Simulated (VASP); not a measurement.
# ScHg (Pm-3m) in VASP: further runs

ScHg is run at these levels: PBEsol; tasks: electric field gradients.

Everything below comes from runs of VASP 6.6.1. Logs are shortened: lines on timing, memory, paths and dates and some standing lists are left out, and cuts for length are marked.

## (1) The cell of the first run

The structure is cubic, space group Pm-3m (No. 221). The conventional cell has a = 3.468 Å, b = 3.468 Å, c = 3.468 Å, α = 90.00°, β = 90.00°, γ = 90.00°. Within 4.0 Å of Sc (site symmetry m-3m) lie 8 Hg at 3.00 Å and 6 Sc at 3.47 Å. Hg (site symmetry m-3m) has 8 Sc at 3.00 Å and 6 Hg at 3.47 Å within 4.0 Å.

## (2) Electric field gradients, PBEsol (20.86 Å³/atom)

Contents of INCAR:

```
SYSTEM = ScHg
ALGO     = Normal         ! electronic algorithm
EDIFF    = 1E-8           ! SCF threshold, eV
ENCUT    = 520            ! plane-wave cutoff, eV
GGA      = PS             ! functional
ISIF     = 2              ! what is computed and relaxed
ISMEAR   = -1             ! smearing method
LASPH    = .TRUE.         ! aspherical terms in the spheres
LCHARG   = .FALSE.        ! write CHGCAR
LEFG     = .TRUE.       
LREAL    = .FALSE.        ! projectors in reciprocal space
LWAVE    = .FALSE.        ! write WAVECAR
NBANDS   = 18             ! bands
NELM     = 100            ! most SCF steps
PREC     = Accurate       ! precision mode
SIGMA    = 0.08           ! smearing width, eV
```

Contents of KPOINTS:

```
k-points
0
G
  12 12 12
  0 0 0
```

Contents of POSCAR:

```
ScHg
1.0
    3.4683611171      0.0000000000      0.0000000000
    0.0000000000      3.4683611171      0.0000000000
    0.0000000000      0.0000000000      3.4683611171
Sc Hg
1 1
Direct
    0.5000000000      0.5000000000      0.5000000000
    0.0000000000      0.0000000000      0.0000000000
```

Potentials or basis: VASP PAW PBE potentials, release 64 (Sc_sv, Hg).

Command:

```console
cat potpaw_PBE.64/Sc_sv/POTCAR potpaw_PBE.64/Hg/POTCAR > POTCAR
mpirun -np 1 vasp_std > vasp.out
```

OUTCAR:

```text
SYSTEM = ScHg
   EDIFF = 1E-8
   ENCUT = 520
   GGA = PS
   ISIF = 2
   ISMEAR = -1
   LASPH = .TRUE.
   LREAL = .FALSE.
   NELM = 100
   PREC = Accurate

 ion  position               nearest neighbor table
   1  0.500  0.500  0.500-   2 3.00   2 3.00   2 3.00   2 3.00   2 3.00   2 3.00   2 3.00   2 3.00

   2  0.000  0.000  0.000-   1 3.00   1 3.00   1 3.00   1 3.00   1 3.00   1 3.00   1 3.00   1 3.00

  LATTYP: Found a simple cubic cell.
 ALAT       =     3.4683611171

  Lattice vectors:

 A1 = (   3.4683611171,   0.0000000000,   0.0000000000)
 A2 = (   0.0000000000,   3.4683611171,   0.0000000000)
 A3 = (   0.0000000000,   0.0000000000,   3.4683611171)

Analysis of symmetry for initial positions (statically):
=====================================================================
 Subroutine PRICEL returns:
 Original cell was already a primitive cell.

 Routine SETGRP: Setting up the symmetry group for a
 simple cubic supercell.

 Subroutine GETGRP returns: Found 48 space group operations
 (whereof 48 operations were pure point group operations)
 out of a pool of 48 trial point group operations.

The static configuration has the point symmetry O_h .

Analysis of symmetry for dynamics (positions and initial velocities):
=====================================================================
 Subroutine PRICEL returns:
 Original cell was already a primitive cell.

 Routine SETGRP: Setting up the symmetry group for a
 simple cubic supercell.

 Subroutine GETGRP returns: Found 48 space group operations
 (whereof 48 operations were pure point group operations)
 out of a pool of 48 trial point group operations.

The dynamic configuration has the point symmetry O_h .

 Subroutine INISYM returns: Found 48 space group operations
 (whereof 48 operations are pure point group operations),
 and found     1 'primitive' translations

----------------------------------------------------------------------------------------

                                     Primitive cell

  volume of cell :      41.7228

  direct lattice vectors                    reciprocal lattice vectors
     3.468361117  0.000000000  0.000000000     0.288320612  0.000000000  0.000000000
     0.000000000  3.468361117  0.000000000     0.000000000  0.288320612  0.000000000
     0.000000000  0.000000000  3.468361117     0.000000000  0.000000000  0.288320612

  length of vectors
     3.468361117  3.468361117  3.468361117     0.288320612  0.288320612  0.288320612

  position of ions in fractional coordinates (direct lattice)
     0.500000000  0.500000000  0.500000000
     0.000000000  0.000000000  0.000000000

  ion indices of the primitive-cell ions
   primitive index   ion index
                 1           1
                 2           2

----------------------------------------------------------------------------------------

 KPOINTS: k-points

Automatic generation of k-mesh.
 Grid dimensions read from file:
 generate k-points for:   12   12   12

 Generating k-lattice:

  Cartesian coordinates                     Fractional coordinates (reciprocal lattice)
     0.024026718  0.000000000  0.000000000     0.083333333  0.000000000  0.000000000
     0.000000000  0.024026718  0.000000000     0.000000000  0.083333333  0.000000000
     0.000000000  0.000000000  0.024026718     0.000000000  0.000000000  0.083333333

  Length of vectors
     0.024026718  0.024026718  0.024026718

  Shift w.r.t. Gamma in fractional coordinates (k-lattice)
     0.000000000  0.000000000  0.000000000

 Subroutine IBZKPT returns following result:
 ===========================================

 Found     84 irreducible k-points:

 Following reciprocal coordinates:
            Coordinates               Weight
  0.000000  0.000000  0.000000      1.000000
  0.083333  0.000000  0.000000      6.000000
  0.166667  0.000000  0.000000      6.000000
  0.250000  0.000000  0.000000      6.000000
  0.333333  0.000000  0.000000      6.000000
  0.416667  0.000000  0.000000      6.000000
[... 16 lines left out ...]
  0.333333  0.333333  0.000000     12.000000
  0.416667  0.333333  0.000000     24.000000
 [... further k-points ...]
   k-points           NKPTS =     84   k-points in BZ     NKDIM =     84   number of bands    NBANDS=     18
   number of dos      NEDOS =    301   number of ions     NIONS =      2
   total plane-waves  NPLWV =  21952
   dimension x,y,z NGX =    28 NGY =   28 NGZ =   28
   dimension x,y,z NGXF=    56 NGYF=   56 NGZF=   56
   ions per type =               1   1
   NGX,Y,Z   is equivalent  to a cutoff of  13.42, 13.42, 13.42 a.u.
   NGXF,Y,Z  is equivalent  to a cutoff of  26.84, 26.84, 26.84 a.u.
 SYSTEM =  ScHg
   PREC   = accura    normal or accurate (medium, high low for compatibility)
   ISTART =      0    job   : 0-new  1-cont  2-samecut
   ICHARG =      2    charge: 1-file 2-atom 10-const
   ISPIN  =      1    spin polarized calculation?
   LNONCOLLINEAR =      F non collinear calculations
   LSORBIT =      F    spin-orbit coupling
   LASPH  =      T    aspherical Exc in radial PAW
   ENCUT  =  520.0 eV  38.22 Ry    6.18 a.u.   6.45  6.45  6.45*2*pi/ulx,y,z
   NELM   =    100;   NELMIN=  2; NELMDL= -5     # of ELM steps
   EDIFF  = 0.1E-07   stopping-criterion for ELM
   LREAL  =      F    real-space projection
   EDIFFG = 0.1E-06   stopping-criterion for IOM
   NSW    =      0    number of steps for IOM
   IBRION =     -1    ionic relax: 0-MD 1-quasi-New 2-CG
   NFREE  =      0    steps in history (QN), initial steepest desc. (CG)
   ISIF   =      2    stress and relaxation
   ISYM   =      2    0-nonsym 1-usesym 2-fastsym
   POTIM  = 0.5000    time-step for ionic-motion
   TEBEG  =    0.0;   TEEND  =   0.0 temperature during run
   PSTRESS=    0.0 pullay stress
   NELECT =      23.0000    total number of electrons
   NUPDOWN=      -1.0000    fix difference up-down
   EMIN   =  10.00;   EMAX   =-10.00  energy-range for DOS
   EFERMI =   0.00;   METHOD = LEGACY
   ISMEAR =    -1;   SIGMA  =   0.08  broadening in eV -4-tet -1-fermi 0-gaus
   EFERMI_NEDOS =   21; number of points for ismear=-14 and -15
   IALGO  =     38    algorithm
   IMIX   =      4    mixing-type and parameters
     AMIX     =   0.40;   BMIX     =  1.00
     AMIX_MAG =   1.60;   BMIX_MAG =  1.00
  volume/ion in A,a.u.               =      20.86       140.78
  Fermi-wavevector in a.u.,A,eV,Ry     =   1.342332  2.536639 24.515712  1.801854
  Thomas-Fermi vector in A             =   2.470494
   LORBIT       =      0    0 simple, 1 ext, 2 COOP (PROOUT), +10 PAW based schemes
   GGA     = PS    functional components
   LHFCALC =     F    Hartree Fock is set to
   AEXX    =    0.0000 exact exchange contribution
   IVDW    =     0    specifies the selected vdW correction
   LEPSILON=     F    determine dielectric tensor
   LRPA    =     F    only Hartree local field effects (RPA)
 non-spin polarized calculation
  energy-cutoff  :      520.00
  volume of cell :       41.72
 maximum number of plane-waves:      1141
 NGX is ok and might be reduce to    28
   NGX = 13   NGY = 13   NGZ = 13

 number of electron      22.9999995 magnetization

 Free energy of the ion-electron system (eV)
  ---------------------------------------------------
  ext. energy  EPLUGINS =         0.00000000
  ---------------------------------------------------
  free energy    TOTEN  =        -8.27842807 eV

  energy without entropy =       -8.23322992  energy(sigma->0) =       -8.25582899

 E-fermi :   4.5078     XC(G=0): -11.2276

 val. band max:        4.5029398556   @ k =   0.5000   0.2500   0.1667
 cond. band min:       4.5125722351   @ k =   0.4167   0.0000   0.0000
 fundamental gap:      0.0096323795
 Fermi energy:         4.5078149076

 k-point     1 :       0.0000    0.0000    0.0000
  band No.  band energies     occupation
      1     -45.3309      2.00000
      2     -23.9918      2.00000
      3     -23.9918      2.00000
      4     -23.9918      2.00000
      5      -4.1811      2.00000
      6      -3.5368      2.00000
[... 10 lines left out ...]
     17       9.5004      0.00000
     18       9.5004      0.00000
[... 463 lines left out ...]
 k-point    24 :       0.4167    0.3333    0.0000
  band No.  band energies     occupation
      1     -45.3144      2.00000
      2     -24.0992      2.00000
      3     -24.0734      2.00000
      4     -23.9741      2.00000
      5      -3.4219      2.00000
      6      -3.3511      2.00000
[... 10 lines left out ...]
     17       9.2634      0.00000
     18      11.5658      0.00000

 [... further k-points ...]

------------------------ aborting loop because EDIFF is reached ----------------------------------------

  FORCE on cell =-STRESS in cart. coord.  units (eV):
  Direction    XX          YY          ZZ          XY          YZ          ZX
  --------------------------------------------------------------------------------------
  -------------------------------------------------------------------------------------
  Total        0.0290247      0.0290247      0.0290247     -0.0000000     -0.0000000      0.0000000
  in kB        1.1145659      1.1145659      1.1145659     -0.0000000     -0.0000000      0.0000000
  external PRESSURE =       1.1145659 kB  Pullay stress =       0.0000000 kB

 VOLUME and BASIS-vectors are now :
 -----------------------------------------------------------------------------
  energy-cutoff  :      520.00
  volume of cell :       41.72
      direct lattice vectors                 reciprocal lattice vectors
     3.468361117  0.000000000  0.000000000     0.288320612  0.000000000  0.000000000
     0.000000000  3.468361117  0.000000000     0.000000000  0.288320612  0.000000000
     0.000000000  0.000000000  3.468361117     0.000000000  0.000000000  0.288320612

 POSITION                                       TOTAL-FORCE (eV/Angst)
 -----------------------------------------------------------------------------------
      1.73418      1.73418      1.73418         0.000000      0.000000      0.000000
      0.00000      0.00000      0.00000         0.000000      0.000000      0.000000
 -----------------------------------------------------------------------------------
    total drift:                                0.000000      0.000000      0.000000

  FREE ENERGIE OF THE ION-ELECTRON SYSTEM (eV)
  ---------------------------------------------------
  free  energy   TOTEN  =        -8.2784280699 eV

  energy  without entropy=       -8.2332299196  energy(sigma->0) =       -8.25582899

 Electric field gradients (V/A^2)
---------------------------------------------------------------------
 ion       V_xx      V_yy      V_zz      V_xy      V_xz      V_yz
---------------------------------------------------------------------
   1       0.000     0.000     0.000     0.000    -0.000    -0.000
   2       0.000     0.000     0.000    -0.000    -0.000     0.000
---------------------------------------------------------------------

 Electric field gradients after diagonalization (V/A^2)
 (convention: |V_zz| > |V_xx| > |V_yy|)
----------------------------------------------------------------------
 ion       V_xx      V_yy      V_zz     asymmetry (V_yy - V_xx)/ V_zz
----------------------------------------------------------------------
   1       0.000     0.000     0.000      -0.140
   2       0.000     0.000     0.000      -0.756
----------------------------------------------------------------------

           NMR quadrupolar parameters

 Cq : quadrupolar parameter    Cq=e*Q*V_zz/h
 eta: asymmetry parameters     (V_yy - V_xx)/ V_zz
 Q  : nuclear electric quadrupole moment in mb (millibarn)
----------------------------------------------------------------------
 ion       Cq(MHz)       eta       Q (mb)
----------------------------------------------------------------------
   1       0.000      -0.140       1.000
   2       0.000      -0.756       1.000
----------------------------------------------------------------------
```

Run time: 2 min. Hardware: 1 thread of Intel Xeon 8259CL, shared host; peak memory 0.21 GiB.

What came out:

```yaml
Free_energy: -8.2784 eV
Pressure: 0.1 GPa
Band_gap_on_the_k_mesh: zero (an odd number of electrons rules out a gap without spin polarisation)
Largest_electric_field_gradient_by_atom: under 0.05 V/Å² on every atom
```

Levels at points of the mesh, in eV from the Fermi level:
| k point | band 9 | band 10 | band 11 | band 12 | band 13 | band 14 | band 15 | band 16 |
| --- | --- | --- | --- | --- | --- | --- | --- | --- |
| (0.00, 0.00, 0.00) | -7.18 | -7.18 | 0.33 | 0.33 | 2.52 | 2.52 | 2.52 | 4.99 |
| (0.50, 0.00, 0.00) | -7.09 | -5.08 | -3.92 | -0.02 | 0.81 | 0.81 | 2.30 | 3.22 |
| (0.50, 0.50, 0.00) | -6.67 | -4.09 | -1.01 | -1.01 | 0.60 | 2.10 | 2.10 | 3.01 |
| (0.50, 0.50, 0.50) | -6.65 | -1.81 | -1.81 | -1.81 | -0.85 | 3.07 | 3.07 | 5.51 |

Caveat: the PAW data sets were made with another functional, which shifts forces and pressure a little; spin-orbit coupling is left out, which moves the levels of the heavy elements.

## (3) Electric field gradients, PBEsol (20.86 Å³/atom)

Contents of INCAR:

```
PREC     = Accurate       # precision mode
ENCUT    = 520            # plane-wave cutoff, eV
EDIFF    = 1E-8           # SCF threshold, eV
ISMEAR   = -1             # smearing method
SIGMA    = 0.08           # smearing width, eV
LREAL    = F              # projectors in reciprocal space
LASPH    = T              # aspherical terms in the spheres
NELM     = 60             # most SCF steps
ALGO     = Normal         # electronic algorithm
ISIF     = 2              # what is computed and relaxed
LWAVE    = F              # write WAVECAR
LCHARG   = F              # write CHGCAR
GGA      = PS             # functional
LEFG     = T            
NBANDS   = 18             # bands
```

Contents of KPOINTS:

```
Automatic mesh
0
Gamma
  12 12 12
```

POSCAR is that of step 2.

Potentials or basis: VASP PAW PBE potentials, release 64 (Sc_sv, Hg).

Command:

```console
cat potpaw_PBE.64/Sc_sv/POTCAR potpaw_PBE.64/Hg/POTCAR > POTCAR
mpirun -np 1 vasp_std > vasp.out
```

OUTCAR:

```text
PREC = Accurate
   ENCUT = 520
   EDIFF = 1E-8
   ISMEAR = -1
   LREAL = F
   LASPH = T
   NELM = 60
   ISIF = 2
   GGA = PS

 ion  position               nearest neighbor table
   1  0.500  0.500  0.500-   2 3.00   2 3.00   2 3.00   2 3.00   2 3.00   2 3.00   2 3.00   2 3.00

   2  0.000  0.000  0.000-   1 3.00   1 3.00   1 3.00   1 3.00   1 3.00   1 3.00   1 3.00   1 3.00

  LATTYP: Found a simple cubic cell.
 ALAT       =     3.4683611171

  Lattice vectors:

 A1 = (   3.4683611171,   0.0000000000,   0.0000000000)
 A2 = (   0.0000000000,   3.4683611171,   0.0000000000)
 A3 = (   0.0000000000,   0.0000000000,   3.4683611171)

[... 715 lines left out ...]
  free  energy   TOTEN  =        -8.2784280699 eV

  energy  without entropy=       -8.2332299196  energy(sigma->0) =       -8.25582899

 Electric field gradients (V/A^2)
---------------------------------------------------------------------
 ion       V_xx      V_yy      V_zz      V_xy      V_xz      V_yz
---------------------------------------------------------------------
   1       0.000     0.000     0.000     0.000    -0.000    -0.000
   2       0.000     0.000     0.000    -0.000    -0.000     0.000
---------------------------------------------------------------------

 Electric field gradients after diagonalization (V/A^2)
 (convention: |V_zz| > |V_xx| > |V_yy|)
----------------------------------------------------------------------
 ion       V_xx      V_yy      V_zz     asymmetry (V_yy - V_xx)/ V_zz
----------------------------------------------------------------------
   1       0.000     0.000     0.000      -0.140
   2       0.000     0.000     0.000      -0.756
----------------------------------------------------------------------

           NMR quadrupolar parameters

 Cq : quadrupolar parameter    Cq=e*Q*V_zz/h
 eta: asymmetry parameters     (V_yy - V_xx)/ V_zz
 Q  : nuclear electric quadrupole moment in mb (millibarn)
----------------------------------------------------------------------
 ion       Cq(MHz)       eta       Q (mb)
----------------------------------------------------------------------
   1       0.000      -0.140       1.000
   2       0.000      -0.756       1.000
----------------------------------------------------------------------
```

OSZICAR:

```text
N       E                     dE             d eps       ncg     rms          rms(c)
DAV:   1     0.247226948787E+03    0.24723E+03   -0.11976E+04  3104   0.133E+03
DAV:   2     0.194303153761E+01   -0.24528E+03   -0.23924E+03  3064   0.412E+02
DAV:   3    -0.918065660067E+01   -0.11124E+02   -0.10861E+02  3968   0.104E+02
DAV:   4    -0.938542612724E+01   -0.20477E+00   -0.20401E+00  3996   0.138E+01
DAV:   5    -0.938783418093E+01   -0.24081E-02   -0.24077E-02  3954   0.139E+00    0.745E+00
DAV:   6    -0.838315586035E+01    0.10047E+01   -0.21794E+00  3944   0.168E+01    0.297E+00
DAV:   7    -0.828739237727E+01    0.95763E-01   -0.32729E-01  3972   0.560E+00    0.182E+00
DAV:   8    -0.827924820177E+01    0.81442E-02   -0.16583E-02  3902   0.155E+00    0.430E-01
DAV:   9    -0.827847732568E+01    0.77088E-03   -0.36105E-03  4170   0.596E-01    0.699E-02
DAV:  10    -0.827843443423E+01    0.42891E-04   -0.80660E-04  3940   0.322E-01    0.388E-02
DAV:  11    -0.827842882219E+01    0.56120E-05   -0.99746E-05  3908   0.120E-01    0.140E-02
DAV:  12    -0.827842810368E+01    0.71851E-06   -0.30552E-06  4130   0.198E-02    0.432E-03
DAV:  13    -0.827842803282E+01    0.70856E-07   -0.22565E-07  4064   0.535E-03    0.498E-04
DAV:  14    -0.827842807737E+01   -0.44546E-07   -0.40229E-08  3372   0.191E-03    0.883E-05
DAV:  15    -0.827842806989E+01    0.74729E-08   -0.13109E-09  1664   0.513E-04
   1 F= -.82784281E+01 E0= -.82558290E+01  d E =-.451982E-01
```

Wall time 2 min (1 thread of Intel Xeon 8259CL, shared host); peak memory 0.21 GiB.

What came out:

* Free energy: -8.2784 eV
* Pressure: 0.1 GPa
* Band gap on the k mesh: zero (an odd number of electrons rules out a gap without spin polarisation)
* Largest electric field gradient by atom: under 0.05 V/Å² on every atom

Levels at points of the mesh, in eV from the Fermi level:
| k point | band 9 | band 10 | band 11 | band 12 | band 13 | band 14 | band 15 | band 16 |
| --- | --- | --- | --- | --- | --- | --- | --- | --- |
| (0.00, 0.00, 0.00) | -7.18 | -7.18 | 0.33 | 0.33 | 2.52 | 2.52 | 2.52 | 4.99 |
| (0.50, 0.00, 0.00) | -7.09 | -5.08 | -3.92 | -0.02 | 0.81 | 0.81 | 2.30 | 3.22 |
| (0.50, 0.50, 0.00) | -6.67 | -4.09 | -1.01 | -1.01 | 0.60 | 2.10 | 2.10 | 3.01 |
| (0.50, 0.50, 0.50) | -6.65 | -1.81 | -1.81 | -1.81 | -0.85 | 3.07 | 3.07 | 5.51 |

Caveat: the PAW data sets were made with another functional, which shifts forces and pressure a little; spin-orbit coupling is left out, which moves the levels of the heavy elements.

(Continued in part 2 of 3.)

The gap in the log of VASP goes by the Fermi energy; the results here count the filled bands.